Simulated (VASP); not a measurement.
# CsFe2As2 (I4/mmm) in VASP: a series of runs

The runs below take CsFe2As2 through band structure, relaxation of the atoms, with LDA, PBE, PBEsol.

All numbers are computed with VASP 6.6.1; they aren't measurements. Logs are shortened: lines on timing, memory, paths and dates and some standing lists are left out, and cuts for length are marked.

## (1) Starting point

The structure is tetragonal, space group I4/mmm (No. 139). The conventional cell has a = 3.672 Å, b = 3.672 Å, c = 16.013 Å, α = 90.00°, β = 90.00°, γ = 90.00°. Around Cs (site symmetry 4/mmm) lie 8 As at 3.60 Å and 4 Cs at 3.67 Å. As (site symmetry 4mm) is surrounded by 4 Fe at 2.38 Å. Around Fe (site symmetry -4m2) lie 4 As at 2.38 Å and 4 Fe at 2.60 Å.

The cell is a database's computed one.

## (2) Band structure, LDA, collinear spin, ferromagnetic start

Contents of INCAR:

```
ALGO = Normal
EDIFF = 1E-7
ENCUT = 520
ISIF = 2
ISMEAR = -1
ISPIN = 2
LASPH = True
LCHARG = False
LMAXMIX = 4
LORBIT = 11
LREAL = False
LWAVE = False
MAGMOM = 0 0 0 3 3
NBANDS = 30
NELM = 120
PREC = Accurate
SIGMA = 0.05
```

Contents of KPOINTS:

```
k-points
0
Gamma
  7 7 7
```

Contents of POSCAR:

```
CsFe2As2
1.0
   -1.8358357573      1.8358357573      8.0064421533
    1.8358357573     -1.8358357573      8.0064421533
    1.8358357573      1.8358357573     -8.0064421533
Cs As Fe
1 2 2
Direct
    0.0000000000      0.0000000000      0.0000000000
    0.3443678800      0.3443678800      0.0000000000
    0.6556321200      0.6556321200      0.0000000000
    0.2500000000      0.7500000000      0.5000000000
    0.7500000000      0.2500000000      0.5000000000
```

Contents of KPOINTS_OPT:

```
path GXYSGZS1NPY1Z,XP
20
line-mode
reciprocal
 0.0000000000  0.0000000000  0.0000000000  G
-0.5000000000  0.5000000000  0.0000000000  X

-0.5000000000  0.5000000000  0.0000000000  X
-0.5000000000  0.5000000000 -0.0262880585  Y

-0.5000000000  0.5000000000 -0.0262880585  Y
-0.2631440293  0.2631440293 -0.2631440293  S

-0.2631440293  0.2631440293 -0.2631440293  S
 0.0000000000  0.0000000000  0.0000000000  G

 0.0000000000  0.0000000000  0.0000000000  G
 0.5000000000  0.5000000000 -0.5000000000  Z

 0.5000000000  0.5000000000 -0.5000000000  Z
 0.2631440293  0.7368559707 -0.7368559707  S1

 0.2631440293  0.7368559707 -0.7368559707  S1
 0.0000000000  0.5000000000 -0.5000000000  N

 0.0000000000  0.5000000000 -0.5000000000  N
-0.2500000000  0.7500000000 -0.2500000000  P

-0.2500000000  0.7500000000 -0.2500000000  P
 0.0262880585  0.9737119415 -0.5000000000  Y1

 0.0262880585  0.9737119415 -0.5000000000  Y1
 0.5000000000  0.5000000000 -0.5000000000  Z

-0.5000000000  0.5000000000  0.0000000000  X
-0.2500000000  0.7500000000 -0.2500000000  P
```

Potentials or basis: VASP PAW LDA potentials, release 64 (Cs_sv, As, Fe).

Launch:

```console
$ cat potpaw_LDA.64/Cs_sv/POTCAR potpaw_LDA.64/As/POTCAR potpaw_LDA.64/Fe/POTCAR > POTCAR
$ mpirun -np 1 vasp_std > vasp.out
```

OUTCAR:

```text
EDIFF = 1E-7
   ENCUT = 520
   ISIF = 2
   ISMEAR = -1
   ISPIN = 2
   LASPH = True
   LORBIT = 11
   LREAL = False
   NELM = 120
   PREC = Accurate

 ion  position               nearest neighbor table
   1  0.000  0.000  0.000-
   2  0.344  0.344  0.000-   4 2.38   5 2.38   4 2.38   5 2.38
   3  0.656  0.656  0.000-   4 2.38   5 2.38   4 2.38   5 2.38
   4  0.250  0.750  0.500-   3 2.38   2 2.38   2 2.38   3 2.38   5 2.60   5 2.60   5 2.60   5 2.60

   5  0.750  0.250  0.500-   3 2.38   2 2.38   2 2.38   3 2.38   4 2.60   4 2.60   4 2.60   4 2.60

  LATTYP: Found a body centered tetragonal cell.
 ALAT       =     3.6716715146
 C/A-ratio  =     4.3611974118

  Lattice vectors:

 A1 = (  -1.8358357573,   1.8358357573,   8.0064421533)
 A2 = (   1.8358357573,  -1.8358357573,   8.0064421533)
 A3 = (   1.8358357573,   1.8358357573,  -8.0064421533)

Analysis of symmetry for initial positions (statically):
=====================================================================
 Subroutine PRICEL returns:
 Original cell was already a primitive cell.

 Routine SETGRP: Setting up the symmetry group for a
 body centered tetragonal supercell.

 Subroutine GETGRP returns: Found 16 space group operations
 (whereof 16 operations were pure point group operations)
 out of a pool of 16 trial point group operations.

The static configuration has the point symmetry D_4h.

Analysis of symmetry for dynamics (positions and initial velocities):
=====================================================================
 Subroutine PRICEL returns:
 Original cell was already a primitive cell.

 Routine SETGRP: Setting up the symmetry group for a
 body centered tetragonal supercell.

 Subroutine GETGRP returns: Found 16 space group operations
 (whereof 16 operations were pure point group operations)
 out of a pool of 16 trial point group operations.

The dynamic configuration has the point symmetry D_4h.

Analysis of structural, dynamic, and magnetic symmetry:
=====================================================================
 Subroutine PRICEL returns:
 Original cell was already a primitive cell.

 Routine SETGRP: Setting up the symmetry group for a
 body centered tetragonal supercell.

 Subroutine GETGRP returns: Found 16 space group operations
 (whereof 16 operations were pure point group operations)
 out of a pool of 16 trial point group operations.

The overall configuration has the point symmetry D_4h.

 Subroutine INISYM returns: Found 16 space group operations
 (whereof 16 operations are pure point group operations),
 and found     1 'primitive' translations

----------------------------------------------------------------------------------------

                                     Primitive cell

  volume of cell :     107.9362

  direct lattice vectors                    reciprocal lattice vectors
    -1.835835757  1.835835757  8.006442153     0.000000000  0.272355519  0.062449711
     1.835835757 -1.835835757  8.006442153     0.272355519  0.000000000  0.062449711
     1.835835757  1.835835757 -8.006442153     0.272355519  0.272355519  0.000000000

  length of vectors
     8.416870072  8.416870072  8.416870072     0.279423505  0.279423505  0.385168868

  position of ions in fractional coordinates (direct lattice)
     0.000000000  0.000000000  0.000000000
     0.344367880  0.344367880  0.000000000
     0.655632120  0.655632120  0.000000000
     0.250000000  0.750000000  0.500000000
     0.750000000  0.250000000  0.500000000

  ion indices of the primitive-cell ions
   primitive index   ion index
                 1           1
                 2           2
                 3           3
                 4           4
                 5           5

----------------------------------------------------------------------------------------

 KPOINTS: k-points

Automatic generation of k-mesh.
 Grid dimensions read from file:
 generate k-points for:    7    7    7

 Generating k-lattice:

  Cartesian coordinates                     Fractional coordinates (reciprocal lattice)
     0.000000000  0.038907931  0.008921387     0.142857143 -0.000000000  0.000000000
     0.038907931  0.000000000  0.008921387    -0.000000000  0.142857143  0.000000000
     0.038907931  0.038907931  0.000000000     0.000000000  0.000000000  0.142857143

  Length of vectors
     0.039917644  0.039917644  0.055024124

  Shift w.r.t. Gamma in fractional coordinates (k-lattice)
     0.000000000  0.000000000  0.000000000

 Subroutine IBZKPT returns following result:
 ===========================================

 Found     40 irreducible k-points:

 Following reciprocal coordinates:
            Coordinates               Weight
  0.000000  0.000000  0.000000      1.000000
  0.142857 -0.000000  0.000000      8.000000
  0.285714 -0.000000  0.000000      8.000000
  0.428571 -0.000000  0.000000      8.000000
  0.142857  0.142857  0.000000      8.000000
  0.285714  0.142857  0.000000     16.000000
[... 16 lines left out ...]
 -0.142857  0.285714  0.142857      8.000000
 -0.428571  0.428571  0.142857      8.000000
 [... further k-points ...]
   k-points           NKPTS =     40   k-points in BZ     NKDIM =     40   number of bands    NBANDS=     30
   number of dos      NEDOS =    301   number of ions     NIONS =      5
   total plane-waves  NPLWV = 262144
   dimension x,y,z NGX =    64 NGY =   64 NGZ =   64
   dimension x,y,z NGXF=   128 NGYF=  128 NGZF=  128
   ions per type =               1   2   2
   NGX,Y,Z   is equivalent  to a cutoff of  12.64, 12.64, 12.64 a.u.
   NGXF,Y,Z  is equivalent  to a cutoff of  25.28, 25.28, 25.28 a.u.
 SYSTEM =  unknown system
   PREC   = accura    normal or accurate (medium, high low for compatibility)
   ISTART =      0    job   : 0-new  1-cont  2-samecut
   ICHARG =      2    charge: 1-file 2-atom 10-const
   ISPIN  =      2    spin polarized calculation?
   LNONCOLLINEAR =      F non collinear calculations
   LSORBIT =      F    spin-orbit coupling
   LASPH  =      T    aspherical Exc in radial PAW
   ENCUT  =  520.0 eV  38.22 Ry    6.18 a.u.  15.65 15.65 15.65*2*pi/ulx,y,z
   NELM   =    120;   NELMIN=  2; NELMDL= -5     # of ELM steps
   EDIFF  = 0.1E-06   stopping-criterion for ELM
   LREAL  =      F    real-space projection
   EDIFFG = 0.1E-05   stopping-criterion for IOM
   NSW    =      0    number of steps for IOM
   IBRION =     -1    ionic relax: 0-MD 1-quasi-New 2-CG
   NFREE  =      0    steps in history (QN), initial steepest desc. (CG)
   ISIF   =      2    stress and relaxation
   ISYM   =      2    0-nonsym 1-usesym 2-fastsym
   POTIM  = 0.5000    time-step for ionic-motion
   TEBEG  =    0.0;   TEEND  =   0.0 temperature during run
   PSTRESS=    0.0 pullay stress
   NELECT =      35.0000    total number of electrons
   NUPDOWN=      -1.0000    fix difference up-down
   EMIN   =  10.00;   EMAX   =-10.00  energy-range for DOS
   EFERMI =   0.00;   METHOD = LEGACY
   ISMEAR =    -1;   SIGMA  =   0.05  broadening in eV -4-tet -1-fermi 0-gaus
   EFERMI_NEDOS =   21; number of points for ismear=-14 and -15
   IALGO  =     38    algorithm
   IMIX   =      4    mixing-type and parameters
     AMIX     =   0.40;   BMIX     =  1.00
     AMIX_MAG =   1.60;   BMIX_MAG =  1.00
  volume/ion in A,a.u.               =      21.59       145.68
  Fermi-wavevector in a.u.,A,eV,Ry     =   1.124713  2.125400 17.211093  1.264980
  Thomas-Fermi vector in A             =   2.261386
   LORBIT       =     11    0 simple, 1 ext, 2 COOP (PROOUT), +10 PAW based schemes
   GGA     = CA    functional components
   LHFCALC =     F    Hartree Fock is set to
   AEXX    =    0.0000 exact exchange contribution
   IVDW    =     0    specifies the selected vdW correction
   LEPSILON=     F    determine dielectric tensor
   LRPA    =     F    only Hartree local field effects (RPA)
 spin polarized calculation
  energy-cutoff  :      520.00
  volume of cell :      107.94
 maximum number of plane-waves:      2928
   NGX = 31   NGY = 31   NGZ = 31

 number of electron      35.0000006 magnetization       1.7180391

 Free energy of the ion-electron system (eV)
  ---------------------------------------------------
  ext. energy  EPLUGINS =         0.00000000
  ---------------------------------------------------
  free energy    TOTEN  =       -31.97703093 eV

  energy without entropy =      -31.94268980  energy(sigma->0) =      -31.95986036

 E-fermi :   4.2759     XC(G=0): -10.2939

 val. band max:        4.2698735975   @ k =  -0.1429  -0.2857   0.1429
 cond. band min:       4.3191310349   @ k =  -0.1429   0.1429   0.1429
 fundamental gap:      0.0492574374
 Fermi energy:         4.2759267936

 spin component 1

 k-point     1 :       0.0000    0.0000    0.0000
  band No.  band energies     occupation
      1     -18.5057      1.00000
      2      -7.7754      1.00000
      3      -7.1774      1.00000
      4      -4.7688      1.00000
      5      -4.4172      1.00000
      6      -4.4172      1.00000
[... 757 lines left out ...]
     28      10.7131      0.00000
     29      11.0971      0.00000

 [... further k-points ...]

 spin component 2

 k-point     1 :       0.0000    0.0000    0.0000
  band No.  band energies     occupation
      1     -18.5129      1.00000
      2      -7.7899      1.00000
      3      -7.2160      1.00000
      4      -4.7690      1.00000
      5      -4.4251      1.00000
      6      -4.4251      1.00000
[... 757 lines left out ...]
     28      10.8600      0.00000
     29      11.1829      0.00000

 [... further k-points ...]

 [bands above 29 left out]

------------------------ aborting loop because EDIFF is reached ----------------------------------------

  FORCE on cell =-STRESS in cart. coord.  units (eV):
  Direction    XX          YY          ZZ          XY          YZ          ZX
  --------------------------------------------------------------------------------------
  -------------------------------------------------------------------------------------
  Total       -3.9467858     -3.9467858     -6.2821144      0.0000000     -0.0000000     -0.0000000
  in kB      -58.5850667    -58.5850667    -93.2500797      0.0000000     -0.0000000     -0.0000000
  external PRESSURE =     -70.1400710 kB  Pullay stress =       0.0000000 kB

 VOLUME and BASIS-vectors are now :
 -----------------------------------------------------------------------------
  energy-cutoff  :      520.00
  volume of cell :      107.94
      direct lattice vectors                 reciprocal lattice vectors
    -1.835835757  1.835835757  8.006442153     0.000000000  0.272355519  0.062449711
     1.835835757 -1.835835757  8.006442153     0.272355519  0.000000000  0.062449711
     1.835835757  1.835835757 -8.006442153     0.272355519  0.272355519  0.000000000

 POSITION                                       TOTAL-FORCE (eV/Angst)
 -----------------------------------------------------------------------------------
      0.00000      0.00000      0.00000         0.000000      0.000000      0.000000
      0.00000      0.00000      5.51432         0.000000      0.000000     -1.416255
      0.00000      0.00000     10.49856        -0.000000     -0.000000      1.416255
      1.83584      0.00000      4.00322         0.000000      0.000000      0.000000
      0.00000      1.83584      4.00322         0.000000      0.000000      0.000000
 -----------------------------------------------------------------------------------
    total drift:                               -0.000000      0.000000     -0.000000

  FREE ENERGIE OF THE ION-ELECTRON SYSTEM (eV)
  ---------------------------------------------------
  free  energy   TOTEN  =       -31.9770309304 eV

  energy  without entropy=      -31.9426897976  energy(sigma->0) =      -31.95986036

 total charge

# of ion       s       p       d       tot
------------------------------------------
    1        1.830   4.659   0.078   6.567
    2        1.236   1.535   0.058   2.829
    3        1.236   1.535   0.058   2.829
    4        0.426   0.493   6.391   7.311
    5        0.426   0.493   6.391   7.311
--------------------------------------------------
tot          5.154   8.716  12.976  26.846

 magnetization (x)

# of ion       s       p       d       tot
------------------------------------------
    1       -0.002  -0.005  -0.002  -0.008
    2       -0.001  -0.071   0.001  -0.071
    3       -0.001  -0.071   0.001  -0.071
    4        0.003   0.002   0.970   0.974
    5        0.003   0.002   0.970   0.974
--------------------------------------------------
tot          0.002  -0.144   1.941   1.799
```

Run time: 52 min. Hardware: 1 thread of AMD EPYC 9R45 (Zen 5), shared host; peak memory 0.68 GiB.

Results:

```
Free energy                                           : -31.9770 eV
Pressure                                              : -7.0 GPa
Largest force                                         : 1.416 eV/Å
Band gap along the path                               : none (metal or under the smearing width)
Net moment                                            : 1.72 μB per cell
Site moments                                          : Cs -0.01; As -0.07; Fe +0.97 μB
Valence electrons inside the program's atomic spheres : Cs 6.57; As 2.83; Fe 7.31
```

Forces in eV/Å, atoms in the order of the input:
```
Cs   0.000  0.000  0.000
As   0.000  0.000 -1.416
As   0.000  0.000  1.416
Fe   0.000  0.000  0.000
Fe   0.000  0.000  0.000
```

Caveat: spin-orbit coupling is left out, which moves the levels of the heavy elements; only a ferromagnetic start was run, and an antiferromagnetic order may lie lower in energy; forces of over 1 eV/Å show positions far from the minimum, so gaps and moduli don't describe the material at rest.

(Part 1 of 2 ends here.)
